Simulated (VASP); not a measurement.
# C (R-3m) in VASP: further runs, part 2 of 2

VASP 6.6.1. Earlier steps stand in the parts before.

## 3. Single point, LDA

This run uses another cell than the first one.

Input file INCAR:

```
SYSTEM = C
ALGO = Normal ; EDIFF = 1E-6
ENCUT = 520 ; ISIF = 2
ISMEAR = 0 ; KPAR = 2
LASPH = .TRUE. ; LCHARG = .FALSE.
LREAL = .FALSE. ; LWAVE = .FALSE.
NBANDS = 26 ; NELM = 80
PREC = Accurate ; SIGMA = 0.01
```

Input file KPOINTS:

```
k-points
0
G
  5 5 5
  0 0 0
```

Input file POSCAR:

```
C
1.0
    2.4600000000      0.0000000000      0.0000000000
   -1.2300000000      2.1304224933      0.0000000000
    0.0000000000     -1.4202816622     17.5833333333
C
8
Direct
    0.2400284360      0.4800568720      0.7200853081
    0.7647109005      0.5294218009      0.2941327014
    0.0977061611      0.1954123223      0.2931184834
    0.9070331754      0.8140663507      0.7210995261
    0.0338104265      0.0676208531      0.1014312796
    0.9709289100      0.9418578199      0.9127867299
    0.3678199052      0.7356398104      0.1034597156
    0.6369194313      0.2738388626      0.9107582938
```

Potentials or basis: VASP PAW LDA potentials, release 64 (C).

Command:

```bash
$ cat potpaw_LDA.64/C/POTCAR > POTCAR
$ mpirun -np 2 vasp_std > vasp.out
```

OUTCAR:

```text
SYSTEM = C
   EDIFF = 1E-6
   ENCUT = 520
   ISIF = 2
   ISMEAR = 0
   LASPH = .TRUE.
   LREAL = .FALSE.
   NELM = 80
   PREC = Accurate

 ion  position               nearest neighbor table
   1  0.240  0.480  0.720-   4 1.42   4 1.42   4 1.42
   2  0.765  0.529  0.294-   3 1.42   3 1.42   3 1.42
   3  0.098  0.195  0.293-   2 1.42   2 1.42   2 1.42
   4  0.907  0.814  0.721-   1 1.42   1 1.42   1 1.42
   5  0.034  0.068  0.101-   7 1.42   7 1.42   7 1.42
   6  0.971  0.942  0.913-   8 1.42   8 1.42   8 1.42
   7  0.368  0.736  0.103-   5 1.42   5 1.42   5 1.42
   8  0.637  0.274  0.911-   6 1.42   6 1.42   6 1.42

  LATTYP: Found a trigonal (rhomboedric) cell.
 ALAT       =    17.6406012117
 COS(alpha) =     0.9902767052

  Lattice vectors:

 A1 = (   0.0000000000,  -1.4202816622,  17.5833333333)
 A2 = (   1.2300000000,   0.7101408311,  17.5833333333)
 A3 = (  -1.2300000000,   0.7101408311,  17.5833333333)

Analysis of symmetry for initial positions (statically):
=====================================================================
[... 186 lines left out ...]
 Fermi energy:         1.2065308022

 k-point     1 :       0.0000    0.0000    0.0000
  band No.  band energies     occupation
      1     -17.0257      2.00000
      2     -16.9381      2.00000
      3     -16.8404      2.00000
      4     -16.7667      2.00000
      5      -6.0301      2.00000
      6      -5.5511      2.00000
[... 540 lines left out ...]
     25      10.9400      0.00000
     26      11.1094      0.00000

------------------------ aborting loop because EDIFF is reached ----------------------------------------

  FORCE on cell =-STRESS in cart. coord.  units (eV):
  Direction    XX          YY          ZZ          XY          YZ          ZX
  --------------------------------------------------------------------------------------
  -------------------------------------------------------------------------------------
  Total       -2.6713822     -2.6713822     -0.4351199      0.0000000      0.0000000      0.0000000
  in kB      -46.4455976    -46.4455976     -7.5651487      0.0000000      0.0000000      0.0000000
  external PRESSURE =     -33.4854480 kB  Pullay stress =       0.0000000 kB

 VOLUME and BASIS-vectors are now :
 -----------------------------------------------------------------------------
  energy-cutoff  :      520.00
  volume of cell :       92.15
      direct lattice vectors                 reciprocal lattice vectors
     2.460000000  0.000000000  0.000000000     0.406504065  0.234695231  0.018957346
    -1.230000000  2.130422493  0.000000000     0.000000000  0.469390463  0.037914692
     0.000000000 -1.420281662 17.583333333     0.000000000  0.000000000  0.056872038

 POSITION                                       TOTAL-FORCE (eV/Angst)
 -----------------------------------------------------------------------------------
      0.00000     -0.00000     12.66150         0.000000      0.000000      0.324855
      1.23000      0.71014      5.17183        -0.000000      0.000000     -0.324855
     -0.00000      0.00000      5.15400         0.000000      0.000000      0.292458
      1.23000      0.71014     12.67933         0.000000      0.000000     -0.292458
     -0.00000      0.00000      1.78350         0.000000      0.000000      0.619799
      1.23000      0.71014     16.04983         0.000000     -0.000000     -0.619799
      0.00000      1.42028      1.81917         0.000000     -0.000000     -0.620377
      1.23000     -0.71014     16.01417        -0.000000      0.000000      0.620377
 -----------------------------------------------------------------------------------
    total drift:                                0.000002      0.000014      0.000006

  FREE ENERGIE OF THE ION-ELECTRON SYSTEM (eV)
  ---------------------------------------------------
  free  energy   TOTEN  =       -80.7278949227 eV

  energy  without entropy=      -80.7278949227  energy(sigma->0) =      -80.72789492
```

OSZICAR:

```text
N       E                     dE             d eps       ncg     rms          rms(c)
DAV:   1     0.129773692726E+03    0.12977E+03   -0.15651E+04   988   0.111E+03
DAV:   2    -0.742280436719E+02   -0.20400E+03   -0.19151E+03  1348   0.245E+02
DAV:   3    -0.860963666667E+02   -0.11868E+02   -0.11748E+02  1304   0.570E+01
DAV:   4    -0.863217054776E+02   -0.22534E+00   -0.22492E+00  1326   0.939E+00
DAV:   5    -0.863293046496E+02   -0.75992E-02   -0.75942E-02  1322   0.159E+00    0.131E+01
DAV:   6    -0.821015670743E+02    0.42277E+01   -0.40153E+00  1226   0.932E+00    0.744E+00
DAV:   7    -0.807382777477E+02    0.13633E+01   -0.47093E+00  1226   0.102E+01    0.188E+00
DAV:   8    -0.807292463767E+02    0.90314E-02   -0.22298E-01  1158   0.223E+00    0.272E-01
DAV:   9    -0.807271025857E+02    0.21438E-02   -0.78508E-03  1338   0.475E-01    0.133E-01
DAV:  10    -0.807261972588E+02    0.90533E-03   -0.18603E-03  1272   0.185E-01    0.781E-02
DAV:  11    -0.807268243436E+02   -0.62708E-03   -0.95460E-04  1130   0.134E-01    0.489E-02
DAV:  12    -0.807276765059E+02   -0.85216E-03   -0.20596E-04  1168   0.104E-01    0.144E-02
DAV:  13    -0.807278402074E+02   -0.16370E-03   -0.63093E-05  1160   0.446E-02    0.106E-02
DAV:  14    -0.807278593992E+02   -0.19192E-04   -0.17072E-06  1178   0.752E-03    0.900E-03
DAV:  15    -0.807278925492E+02   -0.33150E-04   -0.44261E-06  1042   0.923E-03    0.126E-03
DAV:  16    -0.807278947054E+02   -0.21562E-05   -0.42059E-07   978   0.346E-03    0.109E-03
DAV:  17    -0.807278949227E+02   -0.21735E-06   -0.49432E-08   968   0.152E-03
   1 F= -.80727895E+02 E0= -.80727895E+02  d E =-.401801E-13
```

Run time: 28 s. Hardware: 2 MPI ranks of AMD EPYC 7R13 (Zen 3), shared host; peak memory 0.14 GiB.

What came out:

| Quantity | Value |
| --- | --- |
| Free energy | -80.7279 eV |
| Pressure | -3.3 GPa |
| Largest force | 0.620 eV/Å |

Forces in eV/Å, atoms in the order of the input:
```
C    0.000  0.000  0.325
C    0.000  0.000 -0.325
C    0.000  0.000  0.292
C    0.000  0.000 -0.292
C    0.000  0.000  0.620
C    0.000  0.000 -0.620
C    0.000  0.000 -0.620
C    0.000  0.000  0.620
```

Stress tensor (GPa, compression positive):
```
-4.64  0.00  0.00
 0.00 -4.64  0.00
 0.00  0.00 -0.76
```

Caveat: the k points lie up to 0.59 Å⁻¹ apart.

## 4. Single point, LDA

This run uses another cell than the first one.

Input file INCAR:

```
  ALGO = Normal
  EDIFF = 1E-7
  ENCUT = 520
  GGA = CA
  ISIF = 2
  ISMEAR = 0
  KPAR = 2
  LASPH = True
  LCHARG = False
  LREAL = False
  LWAVE = False
  NBANDS = 26
  NELM = 80
  PREC = Accurate
  SIGMA = 0.01
```

Input file KPOINTS:

```
k-points
0
Gamma
  5 5 5
```

Input file POSCAR:

```
C
1.0
    2.4600000000      0.0000000000      0.0000000000
   -1.2300000000      2.1304224933      0.0000000000
    0.0000000000     -1.4202816622     17.8333333333
C
8
Direct
    0.2390000000      0.4780000000      0.7170000000
    0.7610000000      0.5220000000      0.2830000000
    0.0940000000      0.1880000000      0.2820000000
    0.9060000000      0.8120000000      0.7180000000
    0.0310000000      0.0620000000      0.0930000000
    0.9690000000      0.9380000000      0.9070000000
    0.3650000000      0.7300000000      0.0950000000
    0.6350000000      0.2700000000      0.9050000000
```

Command:

```bash
$ cat potpaw_LDA.64/C/POTCAR > POTCAR
$ mpirun -np 2 vasp_std > vasp.out
```

Run time: 33 s. Hardware: 2 MPI ranks of AMD EPYC 7R13 (Zen 3), shared host; peak memory 0.15 GiB.

The run converged. Its results:

```yaml
Free_energy: -80.7280 eV
Pressure: -3.3 GPa
Largest_force: 0.620 eV/Å
```

Forces on the atoms (eV/Å):
```
C    0.000  0.000  0.325
C    0.000  0.000 -0.325
C    0.000  0.000  0.292
C    0.000  0.000 -0.292
C    0.000  0.000  0.620
C    0.000  0.000 -0.620
C    0.000  0.000 -0.620
C    0.000  0.000  0.620
```

Stress tensor (GPa, compression positive):
```
-4.58  0.00  0.00
 0.00 -4.58  0.00
 0.00  0.00 -0.75
```

Caveat: the k points lie up to 0.59 Å⁻¹ apart.

## 5. The runs side by side

| cell | pressure (GPa) | largest force (eV/Å) |
| --- | --- | --- |
| a = 2.460, b = 2.460, c = 17.441 Å, angles 94.0, 90.0, 120.0°, 8 atoms, atomic positions A | -3.4 | 0.62 |
| a = 2.460, b = 2.460, c = 17.641 Å, angles 94.0, 90.0, 120.0°, 8 atoms, atomic positions B | -3.3 | 0.62 |
| a = 2.460, b = 2.460, c = 17.890 Å, angles 93.9, 90.0, 120.0°, 8 atoms, atomic positions C | -3.3 | 0.62 |

Alike in all rows: task single point; level LDA; potentials or basis VASP PAW LDA potentials, release 64 (C); no spin polarisation; k mesh 5 × 5 × 5; cutoff (eV) 520; smearing gaussian 0.01 eV.

Caveats: all runs use coarse meshes.

Absolute energies hang on the potentials; compare differences alone.
